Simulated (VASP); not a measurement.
# HfI3 (P6_3/mcm) in VASP: a series of runs, part 2 of 2

VASP 6.6.1.

### Step 3. Single point, r2SCAN

The input, POSCAR:

```
HfI3
1.0
    7.6279619671      0.0000000000      0.0000000000
   -3.8139809835      6.6060088426      0.0000000000
    0.0000000000      0.0000000000      6.4694711800
Hf I
2 6
Direct
    0.0000000000      0.0000000000      0.0000000000
    0.0000000000      0.0000000000      0.5000000000
    0.3134530300      0.0000000000      0.2500000000
    0.6865469700      0.0000000000      0.7500000000
    0.0000000000      0.3134530300      0.2500000000
    0.3134530300      0.3134530300      0.7500000000
    0.0000000000      0.6865469700      0.7500000000
    0.6865469700      0.6865469700      0.2500000000
```

The input, INCAR.step1:

```
PREC = Accurate
ENCUT = 520
ISMEAR = 0
SIGMA = 0.05
LREAL = F
LASPH = T
NELM = 100
NBANDS = 41
NELECT = 61.5
GGA = PE
ALGO = Normal
EDIFF = 1E-4
LWAVE = T
LCHARG = F
```

The input, INCAR.step2:

```
PREC = Accurate
ENCUT = 520
EDIFF = 1E-6
ISMEAR = 0
SIGMA = 0.05
LREAL = F
LASPH = T
NELM = 100
ALGO = Normal
ISIF = 2
LWAVE = F
LCHARG = T
METAGGA = R2SCAN
LMIXTAU = T
LELF = T
LVHAR = T
NBANDS = 41
NELECT = 61.5
ISTART = 1
```

The input, KPOINTS:

```
regular mesh
0
Gamma
  6 6 4
```

Potentials or basis: VASP PAW PBE potentials, release 64 (Hf_pv, I).

Started as:

```console
cat potpaw_PBE.64/Hf_pv/POTCAR potpaw_PBE.64/I/POTCAR > POTCAR
cp INCAR.step1 INCAR
mpirun -np 1 vasp_std > vasp.out
cp INCAR.step2 INCAR
mpirun -np 1 vasp_std > vasp.out
```

OUTCAR:

```text
PREC = Accurate
   ENCUT = 520
   EDIFF = 1E-6
   ISMEAR = 0
   LREAL = F
   LASPH = T
   NELM = 100
   ISIF = 2
   METAGGA = R2SCAN
   NELECT = 61.5
   ISTART = 1

 ion  position               nearest neighbor table
   1  0.000  0.000  0.000-   5 2.89   7 2.89   3 2.89   4 2.89   6 2.89   8 2.89   2 3.23   2 3.23

   2  0.000  0.000  0.500-   5 2.89   7 2.89   3 2.89   4 2.89   6 2.89   8 2.89   1 3.23   1 3.23

   3  0.313  0.000  0.250-   1 2.89   2 2.89
   4  0.687  0.000  0.750-   1 2.89   2 2.89
   5  0.000  0.313  0.250-   1 2.89   2 2.89
   6  0.313  0.313  0.750-   1 2.89   2 2.89
   7  0.000  0.687  0.750-   1 2.89   2 2.89
   8  0.687  0.687  0.250-   1 2.89   2 2.89

  LATTYP: Found a hexagonal cell.
 ALAT       =     7.6279619671
 C/A-ratio  =     0.8481257783

  Lattice vectors:

 A1 = (   7.6279619671,   0.0000000000,   0.0000000000)
 A2 = (  -3.8139809835,   6.6060088426,   0.0000000000)
 A3 = (   0.0000000000,   0.0000000000,   6.4694711800)

Analysis of symmetry for initial positions (statically):
=====================================================================
 Subroutine PRICEL returns:
 Original cell was already a primitive cell.

 Routine SETGRP: Setting up the symmetry group for a
 hexagonal supercell.

 Subroutine GETGRP returns: Found 24 space group operations
 (whereof 12 operations were pure point group operations)
 out of a pool of 24 trial point group operations.

The static configuration has the point symmetry D_3d.
 The point group associated with its full space group is D_6h.

Analysis of symmetry for dynamics (positions and initial velocities):
=====================================================================
 Subroutine PRICEL returns:
 Original cell was already a primitive cell.

 Routine SETGRP: Setting up the symmetry group for a
 hexagonal supercell.

 Subroutine GETGRP returns: Found 24 space group operations
 (whereof 12 operations were pure point group operations)
 out of a pool of 24 trial point group operations.

The dynamic configuration has the point symmetry D_3d.
 The point group associated with its full space group is D_6h.

 Subroutine INISYM returns: Found 24 space group operations
 (whereof 12 operations are pure point group operations),
 and found     1 'primitive' translations

----------------------------------------------------------------------------------------

                                     Primitive cell

  volume of cell :     325.9991

  direct lattice vectors                    reciprocal lattice vectors
     7.627961967  0.000000000  0.000000000     0.131096616  0.075688666  0.000000000
    -3.813980984  6.606008843  0.000000000     0.000000000  0.151377333  0.000000000
     0.000000000  0.000000000  6.469471180     0.000000000  0.000000000  0.154572139

  length of vectors
     7.627961967  7.627961967  6.469471180     0.151377333  0.151377333  0.154572139

  position of ions in fractional coordinates (direct lattice)
     0.000000000  0.000000000  0.000000000
     0.000000000  0.000000000  0.500000000
     0.313453030  0.000000000  0.250000000
     0.686546970  0.000000000  0.750000000
     0.000000000  0.313453030  0.250000000
[... 45 lines left out ...]
  0.333333  0.000000  0.000000      6.000000
  0.500000  0.000000  0.000000      3.000000
  0.166667  0.166667  0.000000      6.000000
  0.333333  0.166667  0.000000     12.000000
[... 13 lines left out ...]
  0.333333  0.166667  0.500000     12.000000
  0.333333  0.333333  0.500000      2.000000
   k-points           NKPTS =     21   k-points in BZ     NKDIM =     21   number of bands    NBANDS=     41
   number of dos      NEDOS =    301   number of ions     NIONS =      8
   total plane-waves  NPLWV = 172800
   dimension x,y,z NGX =    60 NGY =   60 NGZ =   48
   dimension x,y,z NGXF=   120 NGYF=  120 NGZF=   96
   ions per type =               2   6
   NGX,Y,Z   is equivalent  to a cutoff of  13.08, 13.08, 12.33 a.u.
   NGXF,Y,Z  is equivalent  to a cutoff of  26.15, 26.15, 24.67 a.u.
 SYSTEM =  unknown system
   PREC   = accura    normal or accurate (medium, high low for compatibility)
   ISTART =      1    job   : 0-new  1-cont  2-samecut
   ICHARG =      0    charge: 1-file 2-atom 10-const
   ISPIN  =      1    spin polarized calculation?
   LNONCOLLINEAR =      F non collinear calculations
   LSORBIT =      F    spin-orbit coupling
   LASPH  =      T    aspherical Exc in radial PAW
   ENCUT  =  520.0 eV  38.22 Ry    6.18 a.u.  14.18 14.18 12.03*2*pi/ulx,y,z
   NELM   =    100;   NELMIN=  2; NELMDL=  0     # of ELM steps
   EDIFF  = 0.1E-05   stopping-criterion for ELM
   LREAL  =      F    real-space projection
   EDIFFG = 0.1E-04   stopping-criterion for IOM
   NSW    =      0    number of steps for IOM
   IBRION =     -1    ionic relax: 0-MD 1-quasi-New 2-CG
   NFREE  =      0    steps in history (QN), initial steepest desc. (CG)
   ISIF   =      2    stress and relaxation
   ISYM   =      2    0-nonsym 1-usesym 2-fastsym
   POTIM  = 0.5000    time-step for ionic-motion
   TEBEG  =    0.0;   TEEND  =   0.0 temperature during run
   PSTRESS=    0.0 pullay stress
   NELECT =      61.5000    total number of electrons
   NUPDOWN=      -1.0000    fix difference up-down
   EMIN   =  10.00;   EMAX   =-10.00  energy-range for DOS
   EFERMI =   0.00;   METHOD = LEGACY
   ISMEAR =     0;   SIGMA  =   0.05  broadening in eV -4-tet -1-fermi 0-gaus
   EFERMI_NEDOS =   21; number of points for ismear=-14 and -15
   IALGO  =     38    algorithm
   IMIX   =      4    mixing-type and parameters
     AMIX     =   0.40;   BMIX     =  1.00
     AMIX_MAG =   1.60;   BMIX_MAG =  1.00
  volume/ion in A,a.u.               =      40.75       274.99
  Fermi-wavevector in a.u.,A,eV,Ry     =   0.938918  1.774298 11.994450  0.881567
  Thomas-Fermi vector in A             =   2.066178
   LORBIT       =      0    0 simple, 1 ext, 2 COOP (PROOUT), +10 PAW based schemes
   METAGGA = R2SCAN    functional components
   LHFCALC =     F    Hartree Fock is set to
   AEXX    =    0.0000 exact exchange contribution
   IVDW    =     0    specifies the selected vdW correction
   LEPSILON=     F    determine dielectric tensor
   LRPA    =     F    only Hartree local field effects (RPA)
 non-spin polarized calculation
 Gauss-broadening in eV      SIGMA  =   0.05
  energy-cutoff  :      520.00
  volume of cell :      326.00
 maximum number of plane-waves:      8808
 NGX is ok and might be reduce to    60
   NGX = 29   NGY = 29   NGZ = 25

 number of electron      61.5000007 magnetization

 Free energy of the ion-electron system (eV)
  ---------------------------------------------------
  ext. energy  EPLUGINS =         0.00000000
  ---------------------------------------------------
  free energy    TOTEN  =      -247.80041297 eV

  energy without entropy =     -247.80041297  energy(sigma->0) =     -247.80041297

 E-fermi :   3.1876     XC(G=0):  -8.3509

 val. band max:        2.9414320527   @ k =   0.5000   0.0000   0.2500
 cond. band min:       4.0052683834   @ k =   0.0000   0.0000   0.5000
 fundamental gap:      1.0638363308
 Fermi energy:         3.1875828151

 k-point     1 :       0.0000    0.0000    0.0000
  band No.  band energies     occupation
      1     -30.1660      2.00000
      2     -30.1660      2.00000
      3     -30.1201      2.00000
      4     -30.1201      2.00000
      5     -30.0507      2.00000
      6     -29.6801      2.00000
[... 913 lines left out ...]
     40       6.3309      0.00000
     41       6.9261      0.00000

------------------------ aborting loop because EDIFF is reached ----------------------------------------

  FORCE on cell =-STRESS in cart. coord.  units (eV):
  Direction    XX          YY          ZZ          XY          YZ          ZX
  --------------------------------------------------------------------------------------
  -------------------------------------------------------------------------------------
  Total       -5.2194203     -5.2194203     -3.3413402     -0.0000000      0.0000000      0.0000000
  in kB      -25.6517145    -25.6517145    -16.4215756     -0.0000000      0.0000000      0.0000000
  external PRESSURE =     -22.5750016 kB  Pullay stress =       0.0000000 kB

 VOLUME and BASIS-vectors are now :
 -----------------------------------------------------------------------------
  energy-cutoff  :      520.00
  volume of cell :      326.00
      direct lattice vectors                 reciprocal lattice vectors
     7.627961967  0.000000000  0.000000000     0.131096616  0.075688666  0.000000000
    -3.813980984  6.606008843  0.000000000     0.000000000  0.151377333  0.000000000
     0.000000000  0.000000000  6.469471180     0.000000000  0.000000000  0.154572139

 POSITION                                       TOTAL-FORCE (eV/Angst)
 -----------------------------------------------------------------------------------
      0.00000      0.00000      0.00000         0.000000      0.000000     -0.000000
      0.00000      0.00000      3.23474         0.000000      0.000000     -0.000000
      2.39101      0.00000      1.61737        -0.146549      0.000000      0.000000
      5.23695      0.00000      4.85210         0.146549      0.000000     -0.000000
     -1.19550      2.07067      1.61737         0.073274     -0.126915     -0.000000
      1.19550      2.07067      4.85210        -0.073274     -0.126915      0.000000
     -2.61848      4.53534      4.85210        -0.073274      0.126915     -0.000000
      2.61848      4.53534      1.61737         0.073274      0.126915     -0.000000
 -----------------------------------------------------------------------------------
    total drift:                               -0.000000     -0.000000     -0.000000

  FREE ENERGIE OF THE ION-ELECTRON SYSTEM (eV)
  ---------------------------------------------------
  free  energy   TOTEN  =      -247.8004129690 eV

  energy  without entropy=     -247.8004129690  energy(sigma->0) =     -247.80041297
```

It took 19 min on 1 thread of Intel Xeon 8259CL, shared host; peak memory 0.6 GiB.

What came out:

| Item | Value |
| --- | --- |
| Free energy | -247.8004 eV |
| Largest force | 0.147 eV/Å |

Forces in eV/Å, atoms in the order of the input:
```
Hf   0.000  0.000  0.000
Hf   0.000  0.000  0.000
I   -0.147  0.000  0.000
I    0.147  0.000  0.000
I    0.073 -0.127  0.000
I   -0.073 -0.127  0.000
I   -0.073  0.127  0.000
I    0.073  0.127  0.000
```

Levels at points of the mesh, in eV from the Fermi level:
```
           k point  band 29  band 30  band 31  band 32  band 33  band 34
(0.00, 0.00, 0.00)    -2.07    -1.67    -0.95     1.40     1.40     1.97
(0.50, 0.00, 0.00)    -1.99    -1.76    -0.96     0.90     1.38     1.96
(0.00, 0.00, 0.50)    -2.12    -2.12     0.82     0.82     1.40     1.40
(0.50, 0.00, 0.50)    -2.23    -2.23     1.05     1.05     1.28     1.28
```

Caveat: the cell carries a net charge on a neutralising background, which shifts energy and pressure; the cell is charged against a uniform background, so pressure and absolute levels hang on convention; the PAW data sets were made with another functional, which shifts forces and pressure a little; spin-orbit coupling is left out, which moves the levels of the heavy elements.
